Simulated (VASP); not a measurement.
# AlIr in VASP: a series of runs, part 2 of 2

VASP 6.6.1.

## Step 3: Single point, r2SCAN+D3(BJ)

This run uses another cell than the first one, of 20.15 Å³/atom.

Contents of POSCAR:

```
AlIr
1.0
    2.9945550000      0.0000000000      0.0000000000
    0.0000000000      2.9945550000      0.0000000000
    0.0000000000      0.0000000000      8.9891100000
Al Ir
2 2
Direct
    0.0000000000      0.0000000000      0.0000000000
    0.0000000000      0.0000000000      0.3331314224
    0.5000000000      0.5000000000      0.1665657112
    0.5000000000      0.5000000000      0.4996971335
```

Contents of INCAR.step1:

```
SYSTEM = AlIr
PREC = Accurate
ENCUT = 440
ISMEAR = -1
SIGMA = 0.05
LREAL = .False.
LASPH = .True.
NELM = 120
NBANDS = 20
GGA = PE
ALGO = Normal
EDIFF = 1E-5
LWAVE = .True.
LCHARG = .False.
GGA_COMPAT = .False.
NELMDL = -8
```

Contents of INCAR.step2:

```
SYSTEM = AlIr
PREC = Accurate
ENCUT = 440
EDIFF = 1E-6
ISMEAR = -1
SIGMA = 0.05
LREAL = .False.
LASPH = .True.
NELM = 120
ALGO = Normal
ISIF = 2
LWAVE = .False.
LCHARG = .False.
METAGGA = R2SCAN
LMIXTAU = .True.
IVDW = 12
VDW_S6 = 1.0
VDW_S8 = 0.78981345
VDW_A1 = 0.49484001
VDW_A2 = 5.73083694
NBANDS = 20
ISTART = 1
GGA_COMPAT = .False.
```

Contents of KPOINTS:

```
regular mesh
0
Gamma
  6 6 3
  0 0 0
```

Potentials or basis: VASP PAW PBE potentials, release 64 (Al, Ir).

Run with:

```bash
cat potpaw_PBE.64/Al/POTCAR potpaw_PBE.64/Ir/POTCAR > POTCAR
cp INCAR.step1 INCAR
mpirun -np 1 vasp_std > vasp.out
cp INCAR.step2 INCAR
mpirun -np 1 vasp_std > vasp.out
```

OUTCAR:

```text
SYSTEM = AlIr
   PREC = Accurate
   ENCUT = 440
   EDIFF = 1E-6
   ISMEAR = -1
   LREAL = .False.
   LASPH = .True.
   NELM = 120
   ISIF = 2
   METAGGA = R2SCAN
   IVDW = 12
   ISTART = 1
 IVDW          = 12

 ion  position               nearest neighbor table
   1  0.000  0.000  0.000-   3 2.59   3 2.59   3 2.59   3 2.59   2 2.99
   2  0.000  0.000  0.333-   4 2.59   4 2.59   4 2.59   4 2.59   3 2.59   3 2.59   3 2.59   3 2.59
                             1 2.99
   3  0.500  0.500  0.167-   1 2.59   2 2.59   1 2.59   2 2.59   1 2.59   2 2.59   1 2.59   2 2.59
                             4 2.99
   4  0.500  0.500  0.500-   2 2.59   2 2.59   2 2.59   2 2.59   3 2.99

  LATTYP: Found a simple tetragonal cell.
 ALAT       =     2.9945550000
 C/A-ratio  =     3.0018183002

  Lattice vectors:

 A1 = (   2.9945550000,   0.0000000000,   0.0000000000)
 A2 = (   0.0000000000,   2.9945550000,   0.0000000000)
 A3 = (   0.0000000000,   0.0000000000,   8.9891100000)

Analysis of symmetry for initial positions (statically):
=====================================================================
 Subroutine PRICEL returns:
 Original cell was already a primitive cell.

 Routine SETGRP: Setting up the symmetry group for a
 simple tetragonal supercell.

 Subroutine GETGRP returns: Found  8 space group operations
 (whereof  8 operations were pure point group operations)
 out of a pool of 16 trial point group operations.

The static configuration has the point symmetry C_4v.

Analysis of symmetry for dynamics (positions and initial velocities):
=====================================================================
 Subroutine PRICEL returns:
 Original cell was already a primitive cell.

 Routine SETGRP: Setting up the symmetry group for a
 simple tetragonal supercell.

[... 117 lines left out ...]
   EFERMI =   0.00;   METHOD = LEGACY
   ISMEAR =    -1;   SIGMA  =   0.05  broadening in eV -4-tet -1-fermi 0-gaus
   EFERMI_NEDOS =   21; number of points for ismear=-14 and -15
   IALGO  =     38    algorithm
   IMIX   =      4    mixing-type and parameters
     AMIX     =   0.40;   BMIX     =  1.00
     AMIX_MAG =   1.60;   BMIX_MAG =  1.00
  volume/ion in A,a.u.               =      20.15       135.99
  Fermi-wavevector in a.u.,A,eV,Ry     =   1.093163  2.065778 16.259027  1.195005
  Thomas-Fermi vector in A             =   2.229443
   LORBIT       =      0    0 simple, 1 ext, 2 COOP (PROOUT), +10 PAW based schemes
   METAGGA = R2SCAN    functional components
   LHFCALC =     F    Hartree Fock is set to
   AEXX    =    0.0000 exact exchange contribution
   IVDW    =    12    specifies the selected vdW correction
   LEPSILON=     F    determine dielectric tensor
   LRPA    =     F    only Hartree local field effects (RPA)
 non-spin polarized calculation
  energy-cutoff  :      440.00
  volume of cell :       80.61
 maximum number of plane-waves:      1712
   NGX = 11   NGY = 11   NGZ = 31

 number of electron      24.0000004 magnetization

 Free energy of the ion-electron system (eV)
  ---------------------------------------------------
  ext. energy  EPLUGINS =         0.00000000
  ---------------------------------------------------
  free energy    TOTEN  =      -118.86987715 eV

  energy without entropy =     -118.84483885  energy(sigma->0) =     -118.85735800

 E-fermi :   5.3594     XC(G=0): -10.8739

 val. band max:        5.2626780353   @ k =   0.3333   0.1667   0.0000
 cond. band min:       5.3613427592   @ k =   0.3333   0.0000   0.3333
 fundamental gap:      0.0986647239
 Fermi energy:         5.3593502855

 k-point     1 :       0.0000    0.0000    0.0000
  band No.  band energies     occupation
      1      -6.1018      2.00000
      2      -2.9507      2.00000
      3      -0.9116      2.00000
      4      -0.1761      2.00000
      5       1.0238      2.00000
      6       2.0184      2.00000
[... 449 lines left out ...]
     19      10.2493      0.00000
     20      10.2493      0.00000

------------------------ aborting loop because EDIFF is reached ----------------------------------------

 Edisp (eV)   -0.72671

 E8    (eV) :    -0.2654

  FORCE on cell =-STRESS in cart. coord.  units (eV):
  Direction    XX          YY          ZZ          XY          YZ          ZX
  --------------------------------------------------------------------------------------
  -------------------------------------------------------------------------------------
  Total      -6.33391    -6.33391    -3.95307     0.00000     0.00000     0.00000
  in kB    -125.89280  -125.89280   -78.57121     0.00000     0.00000     0.00000
  external pressure =     -110.12 kB  Pullay stress =        0.00 kB

 VOLUME and BASIS-vectors are now :
 -----------------------------------------------------------------------------
  energy-cutoff  :      440.00
  volume of cell :       80.61
      direct lattice vectors                 reciprocal lattice vectors
     2.994555000  0.000000000  0.000000000     0.333939433  0.000000000  0.000000000
     0.000000000  2.994555000  0.000000000     0.000000000  0.333939433  0.000000000
     0.000000000  0.000000000  8.989110000     0.000000000  0.000000000  0.111245718

 POSITION                                       TOTAL-FORCE (eV/Angst)
 -----------------------------------------------------------------------------------
      0.00000      0.00000      0.00000         0.000000      0.000000      0.201768
      0.00000      0.00000      2.99456        -0.000000      0.000000      2.416629
      1.49728      1.49728      1.49728        -0.000000     -0.000000     -1.343444
      1.49728      1.49728      4.49183        -0.000000      0.000000     -1.274952
 -----------------------------------------------------------------------------------
    total drift:                                0.000000     -0.000000      0.003972

  FREE ENERGIE OF THE ION-ELECTRON SYSTEM (eV)
  ---------------------------------------------------
  free  energy   TOTEN  =      -119.5965880867 eV

  energy  without entropy=     -119.5715497853  energy(sigma->0) =     -119.58406894
```

OUTCAR.step1:

```text
SYSTEM = AlIr
   PREC = Accurate
   ENCUT = 440
   ISMEAR = -1
   LREAL = .False.
   LASPH = .True.
   NELM = 120
[... 683 lines left out ...]
      0.00000      0.00000      2.99456         0.000000      0.000000      2.282522
      1.49728      1.49728      1.49728        -0.000000      0.000000     -1.332971
      1.49728      1.49728      4.49183        -0.000000      0.000000     -0.867921
 -----------------------------------------------------------------------------------
    total drift:                               -0.000000      0.000000     -0.000090

  FREE ENERGIE OF THE ION-ELECTRON SYSTEM (eV)
  ---------------------------------------------------
  free  energy   TOTEN  =       -25.6946319501 eV

  energy  without entropy=      -25.6687681524  energy(sigma->0) =      -25.68170005
```

OSZICAR.step1:

```text
N       E                     dE             d eps       ncg     rms          rms(c)
DAV:   1     0.138182189206E+03    0.13818E+03   -0.85335E+03   800   0.890E+02
DAV:   2    -0.181341464832E+02   -0.15632E+03   -0.14124E+03   800   0.255E+02
DAV:   3    -0.274645928346E+02   -0.93304E+01   -0.91434E+01  1052   0.637E+01
DAV:   4    -0.276372255454E+02   -0.17263E+00   -0.17221E+00   936   0.884E+00
DAV:   5    -0.276420992369E+02   -0.48737E-02   -0.48729E-02  1008   0.152E+00
DAV:   6    -0.276422902130E+02   -0.19098E-03   -0.19097E-03  1060   0.286E-01
DAV:   7    -0.276422943449E+02   -0.41319E-05   -0.41325E-05   924   0.344E-02
DAV:   8    -0.276422945132E+02   -0.16827E-06   -0.16818E-06   608   0.760E-03    0.154E+01
DAV:   9    -0.258889518507E+02    0.17533E+01   -0.46518E+00  1076   0.187E+01    0.423E+00
DAV:  10    -0.257908213290E+02    0.98131E-01   -0.99408E-01  1140   0.842E+00    0.243E+00
DAV:  11    -0.257289248796E+02    0.61896E-01   -0.40239E-01  1208   0.670E+00    0.146E+00
DAV:  12    -0.257004862819E+02    0.28439E-01   -0.12376E-01  1056   0.227E+00    0.628E-01
DAV:  13    -0.256954864276E+02    0.49999E-02   -0.96583E-03   896   0.587E-01    0.291E-01
DAV:  14    -0.256946860151E+02    0.80041E-03   -0.15276E-03   940   0.242E-01    0.897E-02
DAV:  15    -0.256946316177E+02    0.54397E-04   -0.20504E-04  1184   0.159E-01    0.405E-02
DAV:  16    -0.256946319501E+02   -0.33242E-06   -0.57671E-05   980   0.599E-02
   1 F= -.25694632E+02 E0= -.25681700E+02  d E =-.258638E-01
```

Run time: 98 s. Hardware: 1 thread of Intel Xeon 8259CL, shared host; peak memory 0.19 GiB.

Results:

* Free energy: -119.5966 eV
* Largest force: 2.417 eV/Å
* Band gap on the k mesh: zero (bands 12 and 13 overlap by 2.04 eV)
* Dispersion energy per atom: -0.182 eV

Forces in eV/Å, atoms in the order of the input:
```
Al   0.000  0.000  0.202
Al   0.000  0.000  2.417
Ir   0.000  0.000 -1.343
Ir   0.000  0.000 -1.275
```

Caveat: the PAW data sets were made with another functional, which shifts forces and pressure a little; spin-orbit coupling is left out, which moves the levels of the heavy elements.

The gap in the log of VASP goes by the Fermi energy; the results here count the filled bands.